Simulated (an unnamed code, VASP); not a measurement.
# Cross-check of C (amorphous carbon) between VASP and the unnamed code

One calculation is typed for both programs; each brings its own data sets. How far apart do they land? Of the first pair: The structure shown is the start of the unnamed-code relaxation below; VASP solves that cell, so the two are compared at the walk's first step.

Main program and level: unnamed code; plane waves, with VASP 6.6.1 beside it; revPBE.

### 1. Set-up

The cell holds 160 atoms: 160 C. Its edges and angles: a = 10.681 Å, b = 10.937 Å, c = 10.855 Å, α = 88.7°, β = 90.3°, γ = 85.9°. As first built, before any earlier steps moved the atoms or strained the cell (in the runner's words): 160 atoms (160 C) placed at random at 2.49 g/cm^3, melted at 5500 K for 10 ps at fixed volume with the LCBOP (Los and Fasolino, Phys. Rev. B 68, 024107 (2003)). Quenched from 5500 K to 700 K at 500 K/ps and fixed volume, held 5 ps.

### 2. The unnamed code: relaxation, revPBE

The unnamed code runs on its default PAW (the set named soft_2) files.

The two programs are compared at the cell with which this relaxation starts, whose forces are those of its first step.

input.yaml

```yaml
crystal:
  lattice:
    - [10.6744, 0.38292, -0.02608]
    - [0.38292, 10.92987, 0.12495]
    - [-0.02608, 0.12495, 10.85433]
  atoms:
    - { symbol: C, position: [0.69902, 0.6327, 0.1905] }
    - { symbol: C, position: [0.82086, 0.07818, 0.80726] }
    - { symbol: C, position: [0.17544, 0.1261, 0.89708] }
    - { symbol: C, position: [0.62093, 0.26778, 0.46602] }
    - { symbol: C, position: [0.17744, 0.24583, 0.68747] }
    - { symbol: C, position: [0.3723, 0.84636, 0.04077] }
    - { symbol: C, position: [0.5885, 0.62301, 0.63386] }
    - { symbol: C, position: [0.23325, 0.74207, 0.26349] }
    - { symbol: C, position: [0.43021, 0.65866, 0.30905] }
    - { symbol: C, position: [0.1681, 0.08122, 0.12777] }
    - { symbol: C, position: [0.46798, 0.59299, 0.67336] }
    - { symbol: C, position: [0.59852, 0.1162, 0.96866] }
    - { symbol: C, position: [0.74268, 0.98241, 0.56169] }
    - { symbol: C, position: [0.62683, 0.7982, 0.49262] }
    - { symbol: C, position: [0.66102, 0.89022, 0.0454] }
    - { symbol: C, position: [0.95018, 0.55416, 0.76053] }
    - { symbol: C, position: [0.95074, 0.0837, 0.56292] }
    - { symbol: C, position: [0.80907, 0.09445, 0.38213] }
    - { symbol: C, position: [0.78633, 0.33658, 0.78926] }
    - { symbol: C, position: [0.12579, 0.44358, 0.57144] }
    - { symbol: C, position: [0.4021, 0.79072, 0.56599] }
    - { symbol: C, position: [0.91261, 0.98338, 0.76684] }
    - { symbol: C, position: [0.47576, 0.7549, 0.98338] }
    - { symbol: C, position: [0.47859, 0.98733, 0.75357] }
    - { symbol: C, position: [0.13717, 0.18373, 0.47417] }
    - { symbol: C, position: [0.50917, 0.35766, 0.01293] }
    - { symbol: C, position: [0.18453, 0.28977, 0.26069] }
    - { symbol: C, position: [0.34046, 0.01019, 0.76395] }
    - { symbol: C, position: [0.55867, 0.29302, 0.12489] }
    - { symbol: C, position: [0.53674, 0.04051, 0.65657] }
[... 124 atom lines left out ...]
    - { symbol: C, position: [0.37811, 0.29937, 0.96798] }
    - { symbol: C, position: [0.6733, 0.35677, 0.85066] }
    - { symbol: C, position: [0.245, 0.83925, 0.0002] }
    - { symbol: C, position: [0.19926, 0.16221, 0.34712] }
    - { symbol: C, position: [0.8047, 0.31118, 0.56821] }
    - { symbol: C, position: [0.2566, 0.96102, 0.67559] }
kpoints:
  mp_grid: { grid: [1, 1, 1] }
hamiltonian:
  xc: revpbe
scf:
  occupations: { method: gaussian, width: 0.05 }
output:
  forces: true
  eigenvalues: true
  stress: true
relax:
  f_tol: 0.05
  max_steps: 70
```

Command:

```sh
> dft run input.yaml --threads 4 --pin off --max-ram 8192MiB --backend cpu --events-out ev --progress --plain --runs-dir out
```

Numbers of over 12 decimals in the logs are rounded to 6 here.

Output:

```text
Warning: output.stress: scf.convergence.dr2_threshold = 1e-7 eV (the SCF's general default) is looser than the 1.08e-8 eV advised for a printed stress (1e-10 eV for each atom of the cell: 160, of which 108 are counted). What an SCF threshold leaves in a stress goes as its square root, and in the free energy as the threshold itself, and one threshold admits the most on a small cell: [figures from the program's tests c [...]
Engine: dft, aarch64-unknown-linux-gnu
Pseudopotentials: kind: paw
Pseudopotential: C, paw, valence charge 4, recommended cutoff 420 eV (normal), C.paw
Functional definition: revPBE
  parameter kappa = 1.245
  parameter beta = 0.066725
  exchange = pbe_x(kappa = kappa, mu = beta*pi^2/3)
  correlation = pbe_c(beta = beta)
Crystal: 160 atoms, lattice volume = 1264.604 Å³
Basis set: ecut = 420 eV, 24711 PW (Γ), exchange–correlation on 144×150×150 points (8 copies of the dense FFT grid, shifted against one another)
Bands: 480, of which v1, the nominal top of the filled ones, is band 320 counted from 1 (319 counted from 0)
Symmetry: 1 space group operations
Space group: P1 (ITA 1), of the structure as read, at distance tolerance 1.1e-4 Å
k-points: 1
Non-local potential: C, projectors of the file, l = 0: 2, l = 1: 2, l = 2: 1
PAW form: soft (Blöchl's): semilocal exchange-correlation on the pseudo side does not see the compensation charge
PAW frozen core: C, regenerated for the run's functional, and the local potential with it (the file was generated under x = pbe(κ = 0.804, μ = 0.219515), c = pbe(β = 0.066725))
PAW one-centre angular grid: C, 110 points (default); XC on 64 Gauss nodes
Initial density: superposition of atomic densities (neutral atoms: chi_scale 0, normalization atom), corrected by the library's trained network
Initial wavefunctions: pseudopotential atomic-orbital guess
Functional: x = revpbe(κ = 1.245, μ = 0.219515), c = pbe(β = 0.066725)
SCF iter   1: F=—  HF=-40159.208689 eV  |F-HF|=—  |Δ(HF+E_count)|=         —  Δρ=1.48e-2  dr2=4.28e0  ethr=1.77e-3  ⟨swp⟩=5.0  Hψ=1934  notcnv=0  defer=123
preconditioner: auto → Resta (q_TF=auto, 2.436 Å⁻¹)  ε∞=4.2  [insulator: Δε(μ)=0.264 eV  Ē_g=14.680 eV  σ=0.050 eV  W_gap=1.00  n_scr=302 (ndim 8)  ℏωp=26.4 eV  f_vac=0.010  D(μ)=0.04/eV (n_scr^D=0)  ε∞_Penn≈4.2]
SCF iter   2: F=—  HF=-40158.817992 eV  |F-HF|=—  |Δ(HF+E_count)|=   3.91e-1  Δρ=8.92e-3  dr2=2.35e0  ethr=6.69e-4  ⟨swp⟩=2.0  Hψ=563  notcnv=0  defer=148
SCF iter   3: F=—  HF=-40158.717086 eV  |F-HF|=—  |Δ(HF+E_count)|=   1.01e-1  Δρ=5.83e-3  dr2=9.95e-1  ethr=3.68e-4  ⟨swp⟩=2.0  Hψ=399  notcnv=0  defer=148
SCF iter   4: F=—  HF=-40158.672167 eV  |F-HF|=—  |Δ(HF+E_count)|=   4.49e-2  Δρ=3.01e-3  dr2=1.61e-1  ethr=1.55e-4  ⟨swp⟩=2.0  Hψ=357  notcnv=0  defer=148
SCF iter   5: F=—  HF=-40158.665567 eV  |F-HF|=—  |Δ(HF+E_count)|=   6.60e-3  Δρ=1.31e-3  dr2=5.23e-2  ethr=2.52e-5  ⟨swp⟩=2.0  Hψ=544  notcnv=0  defer=148
SCF iter   6: F=—  HF=-40158.664023 eV  |F-HF|=—  |Δ(HF+E_count)|=   1.54e-3  Δρ=4.82e-4  dr2=3.96e-3  ethr=8.17e-6  ⟨swp⟩=1.0  Hψ=480  notcnv=0  defer=148
SCF iter   7: F=—  HF=-40158.665288 eV  |F-HF|=—  |Δ(HF+E_count)|=   1.27e-3  Δρ=2.90e-4  dr2=1.63e-3  ethr=6.18e-7  ⟨swp⟩=2.0  Hψ=553  notcnv=0  defer=148
SCF iter   8: F=—  HF=-40158.665963 eV  |F-HF|=—  |Δ(HF+E_count)|=   6.75e-4  Δρ=1.71e-4  dr2=9.33e-4  ethr=2.55e-7  ⟨swp⟩=3.0  Hψ=671  notcnv=0  defer=148
SCF iter   9: F=—  HF=-40158.666159 eV  |F-HF|=—  |Δ(HF+E_count)|=   1.96e-4  Δρ=6.53e-5  dr2=9.79e-5  ethr=1.46e-7  ⟨swp⟩=2.0  Hψ=378  notcnv=0  defer=148
SCF iter  10: F=-40158.666237 eV  HF=-40158.666219 eV  |F-HF|=1.78e-5  |Δ(HF+E_count)|=   6.03e-5  Δρ=3.45e-5  dr2=1.97e-5  ethr=9.77e-9  ⟨swp⟩=19.0  Hψ=2965  notcnv=0
SCF 1 converged in 10 iterations: F = -40158.666237 eV  dr2 = 1.97e-5
  greatest PAW one-centre occupation: 0.707 electrons in one spin orbital (limit 2), on the C atom at site 147 (counted from 0), in its partial waves of l = 0
[...]
- { symbol: C, position: [0.595761, 0.983093, 0.960676] }
    - { symbol: C, position: [0.863227, 0.754621, 0.074359] }
    - { symbol: C, position: [0.300228, 0.116372, 0.135604] }
    - { symbol: C, position: [0.906468, 0.623347, 0.064863] }
    - { symbol: C, position: [0.508705, 0.550688, 0.336242] }
    - { symbol: C, position: [0.263639, 0.602183, 0.020500] }
    - { symbol: C, position: [0.309664, 0.099045, 0.863547] }
    - { symbol: C, position: [0.501507, 0.780810, 0.469603] }
    - { symbol: C, position: [0.103076, 0.089347, 0.00928183] }
    - { symbol: C, position: [0.900398, 0.395192, 0.060859] }
    - { symbol: C, position: [0.345255, 0.137672, 0.518181] }
    - { symbol: C, position: [0.044208, 0.726859, 0.652956] }
    - { symbol: C, position: [0.210859, 0.821417, 0.874854] }
    - { symbol: C, position: [0.474496, 0.775910, 0.336594] }
    - { symbol: C, position: [0.292342, 0.607284, 0.889848] }
    - { symbol: C, position: [0.924770, 0.620596, 0.438437] }
    - { symbol: C, position: [0.052813, 0.307367, 0.207601] }
    - { symbol: C, position: [0.775899, 0.182412, 0.092678] }
    - { symbol: C, position: [0.262508, 0.715513, 0.822663] }
    - { symbol: C, position: [0.133144, 0.079995, 0.252326] }
    - { symbol: C, position: [0.120275, 0.965898, 0.712952] }
    - { symbol: C, position: [0.212839, 0.434701, 0.794564] }
    - { symbol: C, position: [0.040099, 0.557900, 0.247106] }
    - { symbol: C, position: [0.231175, 0.732233, 0.396375] }
[...]
- { symbol: C, position: [0.901026, 0.775657, 0.832214] }
    - { symbol: C, position: [0.015676, 0.047475, 0.304609] }
    - { symbol: C, position: [0.379372, 0.301167, 0.966314] }
    - { symbol: C, position: [0.672863, 0.357392, 0.849900] }
    - { symbol: C, position: [0.243479, 0.840267, 0.0010933] }
    - { symbol: C, position: [0.199927, 0.161195, 0.346877] }
    - { symbol: C, position: [0.805376, 0.312821, 0.567248] }
    - { symbol: C, position: [0.255198, 0.962288, 0.675953] }
```

The job ended after 2.7 min (4 threads of Arm Neoverse V1, shared host; peak memory 1.9 GiB).

### 3. VASP: single point, revPBE, start cell, pair 1

The same cell, functional, mesh and smearing now go to VASP, with its own data sets.

Lines of VASP's logs that name or quote its potential files are left out.

INCAR

```
SYSTEM = C
PREC = Accurate
ENCUT = 520
EDIFF = 1E-06
NELM = 120
ISMEAR = 0
SIGMA = 0.05
LREAL = Auto
ALGO = Normal
GGA = RE
NBANDS = 432
LORBIT = 11
LWAVE = .FALSE.
LCHARG = .FALSE.
ISIF = 2
LASPH = .TRUE.
GGA_COMPAT = .FALSE.
EFERMI = MIDGAP
```

POSCAR

```
C
1.0
   10.6744000000      0.3829200000     -0.0260800000
    0.3829200000     10.9298700000      0.1249500000
   -0.0260800000      0.1249500000     10.8543300000
C
160
Direct
    0.6990177257      0.6327000114      0.1905022711
    0.8208626431      0.0781810260      0.8072575072
    0.1754394246      0.1260976015      0.8970815854
    0.6209262632      0.2677804694      0.4660199743
    0.1774429670      0.2458267418      0.6874686564
    0.3722994995      0.8463636413      0.0407723401
    0.5884983564      0.6230130521      0.6338578757
    0.2332512491      0.7420729513      0.2634857405
    0.4302112180      0.6586581395      0.3090490683
    0.1680965571      0.0812240097      0.1277679063
    0.4679789924      0.5929864396      0.6733636472
    0.5985222995      0.1162026058      0.9686631921
    0.7426800575      0.9824114315      0.5616944378
    0.6268268605      0.7982000826      0.4926156238
    0.6610207911      0.8902218382      0.0454018077
    0.9501831089      0.5541628330      0.7605294965
    0.9507355347      0.0836979115      0.5629216293
    0.8090664194      0.0944516958      0.3821330946
    0.7863299496      0.3365804828      0.7892566150
    0.1257915037      0.4435762712      0.5714360801
    0.4021000916      0.7907236665      0.5659940179
    0.9126080042      0.9833810984      0.7668393488
    0.4757626191      0.7548990241      0.9833755981
    0.4785922478      0.9873290976      0.7535716083
    0.1371705345      0.1837283384      0.4741721093
    0.5091696874      0.3576632338      0.0129339282
    0.1845292845      0.2897716938      0.2606891029
    0.3404614770      0.0101899173      0.7639537406
    0.5586687621      0.2930199548      0.1248863115
    0.5367432911      0.0405065868      0.6565708770
[... 124 atom lines left out ...]
    0.3781112265      0.2993690475      0.9679782150
    0.6732996263      0.3567736598      0.8506633560
    0.2450011878      0.8392469146      0.0001958416
    0.1992561242      0.1622094779      0.3471175582
    0.8046973513      0.3111809973      0.5682068300
    0.2565976105      0.9610204203      0.6755932945
```

KPOINTS

```
Automatic mesh
0
Gamma
1 1 1
0 0 0
```

The projector-augmented-wave data sets are C (PBE family, release 64).

Command:

```sh
> export OMP_NUM_THREADS=3
> mpirun -np 1 vasp_gam
```

Output:

```text
[banner, memory and clock lines left out]
running    1 mpi-ranks, on    1 nodes
[...]
Offloading initialized ...    1 GPUs detected
[...]
|                                                                             |
|               ----> ADVICE to this user running VASP <----                  |
|                                                                             |
|     You enforced a specific xc type in the INCAR file but a different       |
|     [... a line on the potential file left out ...]
|     I HOPE YOU KNOW WHAT YOU ARE DOING!                                     |
|                                                                             |

 LDA part: xc-table for (Slater+PW92), standard interpolation
 POSCAR, INCAR and KPOINTS ok, starting setup
[...]
entering main loop
       N       E                     dE             d eps       ncg     rms          rms(c)
DAV:   1     0.448968593845E+04    0.44897E+04   -0.37865E+05   864   0.149E+03
DAV:   2    -0.929713167926E+03   -0.54194E+04   -0.50857E+04  1120   0.343E+02
DAV:   3    -0.133998744925E+04   -0.41027E+03   -0.39716E+03  1016   0.932E+01
DAV:   4    -0.135106457695E+04   -0.11077E+02   -0.10994E+02  1024   0.162E+01
[...]
DAV:  18    -0.127550387834E+04   -0.92361E-05   -0.12784E-05   960   0.589E-03    0.444E-03
DAV:  19    -0.127550388045E+04   -0.21080E-05   -0.38112E-06   792   0.321E-03    0.174E-03
DAV:  20    -0.127550388073E+04   -0.27297E-06   -0.60245E-07   528   0.136E-03
   1 F= -.12755039E+04 E0= -.12755037E+04  d E =-.347173E-03
```

Parts of OUTCAR (step 3):

```text
  FREE ENERGIE OF THE ION-ELECTRON SYSTEM (eV)
  ---------------------------------------------------
  free  energy   TOTEN  =     -1275.5038807258 eV

  energy  without entropy=    -1275.5035335528  energy(sigma->0) =    -1275.50370714
```

The run ends at a pressure of 9.33 GPa, with forces up to 0.53 eV/Å.

### 4. Side by side

Known differences besides the potentials themselves: the cutoff is 420 eV in the unnamed code and 520 eV in VASP (PREC = Accurate, projectors in real space); the unnamed code makes its cores anew for this functional, VASP keeps those of its PBE data sets. Total energies have different zeros and are not compared.

Forces on 9 of the 160 atoms, those with the largest forces and the largest differences (eV/Å; atoms numbered as in POSCAR):

| atom | unnamed code x, y, z | VASP x, y, z |
| --- | --- | --- |
| C1 | -0.171, 0.444, 0.149 | -0.177, 0.470, 0.155 |
| C2 | -0.355, -0.102, 0.308 | -0.381, -0.102, 0.321 |
| C25 | -0.208, 0.015, -0.362 | -0.237, 0.016, -0.402 |
| C48 | -0.090, -0.092, -0.270 | -0.102, -0.116, -0.326 |
| C53 | -0.177, 0.006, 0.233 | -0.206, 0.047, 0.281 |
| C83 | 0.171, -0.008, 0.429 | 0.183, 0.005, 0.486 |
| C94 | -0.228, 0.321, -0.226 | -0.242, 0.360, -0.242 |
| C95 | -0.257, 0.004, -0.344 | -0.268, 0.007, -0.354 |
| C104 | 0.174, 0.323, 0.192 | 0.186, 0.358, 0.215 |

The forces differ by 16 meV/Å r.m.s., which is 10.6 % of the r.m.s. force of 0.156 eV/Å (both taken over all components).

### 5. The unnamed code: relaxation, revPBE

This run makes the geometry at which the two programs are then compared.

The structure compared here is the end of the unnamed-code relaxation.

This is the run of step 2 again, met here at its other cell.

### 6. VASP: single point, revPBE, relaxed atoms in a fixed cell, pair 2

The same cell, functional, mesh and smearing now go to VASP, with its own data sets.

INCAR, as its differences from that of step 3:

```diff
@@ -2,3 +2,3 @@
 PREC = Accurate
-ENCUT = 520
+ENCUT = 600
 EDIFF = 1E-06
```

POSCAR

```
C
1.0
   10.6744000000      0.3829200000     -0.0260800000
    0.3829200000     10.9298700000      0.1249500000
   -0.0260800000      0.1249500000     10.8543300000
C
160
Direct
    0.6969800000      0.6383200000      0.1914000000
    0.8156400000      0.0792900000      0.8123800000
    0.1750500000      0.1246500000      0.8983200000
    0.6218400000      0.2687800000      0.4656300000
    0.1783800000      0.2447600000      0.6879100000
    0.3717700000      0.8448200000      0.0407700000
    0.5910400000      0.6204900000      0.6310600000
    0.2324700000      0.7434200000      0.2626900000
    0.4267100000      0.6581600000      0.3113700000
    0.1694400000      0.0787100000      0.1279500000
    0.4699900000      0.5918700000      0.6717900000
    0.5982800000      0.1141300000      0.9684700000
    0.7424500000      0.9842700000      0.5618100000
    0.6279600000      0.7998300000      0.4898800000
    0.6592100000      0.8880800000      0.0473900000
    0.9514600000      0.5548600000      0.7603100000
    0.9499300000      0.0850100000      0.5640900000
    0.8085300000      0.0963100000      0.3819000000
    0.7868100000      0.3383800000      0.7882900000
    0.1278800000      0.4431200000      0.5698300000
    0.4047200000      0.7937000000      0.5688100000
    0.9098100000      0.9853500000      0.7708100000
    0.4735800000      0.7518000000      0.9829400000
    0.4775100000      0.9849500000      0.7545000000
    0.1378100000      0.1828000000      0.4738400000
    0.5075900000      0.3598900000      0.0118100000
    0.1850500000      0.2892300000      0.2603900000
    0.3394200000      0.0090600000      0.7654700000
    0.5577000000      0.2931000000      0.1236500000
    0.5363400000      0.0382900000      0.6571000000
[... 124 atom lines left out ...]
    0.3793700000      0.3011700000      0.9663100000
    0.6728600000      0.3573900000      0.8499000000
    0.2434800000      0.8402700000      0.0010900000
    0.1999300000      0.1612000000      0.3468800000
    0.8053800000      0.3128200000      0.5672500000
    0.2552000000      0.9622900000      0.6759500000
```

KPOINTS is that of step 3.

Output:

```text
[banner, memory and clock lines left out]
running    1 mpi-ranks, on    1 nodes
[...]
Offloading initialized ...    1 GPUs detected
[...]
[... a notice as in an earlier step ...]

 LDA part: xc-table for (Slater+PW92), standard interpolation
 POSCAR, INCAR and KPOINTS ok, starting setup
[...]
entering main loop
       N       E                     dE             d eps       ncg     rms          rms(c)
DAV:   1     0.486336586521E+04    0.48634E+04   -0.41069E+05   864   0.167E+03
DAV:   2    -0.886701645179E+03   -0.57501E+04   -0.54137E+04  1104   0.360E+02
DAV:   3    -0.133606861903E+04   -0.44937E+03   -0.43311E+03  1024   0.975E+01
DAV:   4    -0.134905279649E+04   -0.12984E+02   -0.12858E+02  1032   0.174E+01
[...]
DAV:  18    -0.127619546482E+04   -0.68350E-05   -0.96830E-06   976   0.523E-03    0.394E-03
DAV:  19    -0.127619546629E+04   -0.14689E-05   -0.28306E-06   744   0.285E-03    0.155E-03
DAV:  20    -0.127619546650E+04   -0.21578E-06   -0.49467E-07   528   0.124E-03
   1 F= -.12761955E+04 E0= -.12761954E+04  d E =-.162957E-03
```

Hardware: 1 × NVIDIA H100 80GB HBM3 (shared with other runs) with 1 MPI rank × 3 threads of AMD EPYC 7R13 (Zen 3), shared host.

Parts of OUTCAR (step 6):

```text
  FREE ENERGIE OF THE ION-ELECTRON SYSTEM (eV)
  ---------------------------------------------------
  free  energy   TOTEN  =     -1276.1954665025 eV

  energy  without entropy=    -1276.1953035457  energy(sigma->0) =    -1276.19538502
```

The run ends at a pressure of 6.45 GPa, with forces up to 0.075 eV/Å.

### 7. Differences

What differs besides the data sets and the points named for the pairs above, as far as they apply: the cutoff is 420 eV in the unnamed code and 600 eV in VASP (PREC = Accurate, projectors in real space). Total energies have different zeros and are not compared.

The two programs side by side:

| quantity | unnamed code | VASP | difference |
| --- | --- | --- | --- |
| pressure (GPa) | 6.54 | 6.45 | +0.09 |
| gap on the k mesh (eV) | 0.245 | 0.245 | 0.000 |

The largest component of a force difference here is 56 meV/Å. A gap on the mesh is an upper bound, since the band edges may lie between its points.

### 8. What came out

```yaml
r_m_s_force_difference_single_point_revpbe_start_cell_pair_1: 16 meV/Å
r_m_s_force_difference_single_point_revpbe_relaxed_atoms_in_a_fixed_cell_pair_2: 15 meV/Å
```

**Reading.** The r.m.s. force difference is 16 meV/Å (single point, revPBE, start cell, pair 1), beyond the 12 meV/Å picked in this series as the mark of a large difference. What causes the difference of the single point, revPBE, start cell, pair 1 pair stays open here. What causes the difference of the single point, revPBE, relaxed atoms in a fixed cell, pair 2 pair stays open here. How closely two codes agree says nothing of how well the functional describes the real material.

[Lines on the potential files, build, host, timing and source positions are cut from VASP's logs without a mark.]

[Logs are printed without paths, hosts, clocks, repeated set-up lines and the standing remarks that a program may print on its own settings, such as how far it seeks lower states.]

[Hosts, paths, dates, database ids (printed as entryN), source tags and the programs' standing remarks are cut or masked in the printed files.]

[VASP runs that did not converge can be left out without a line of their own.]
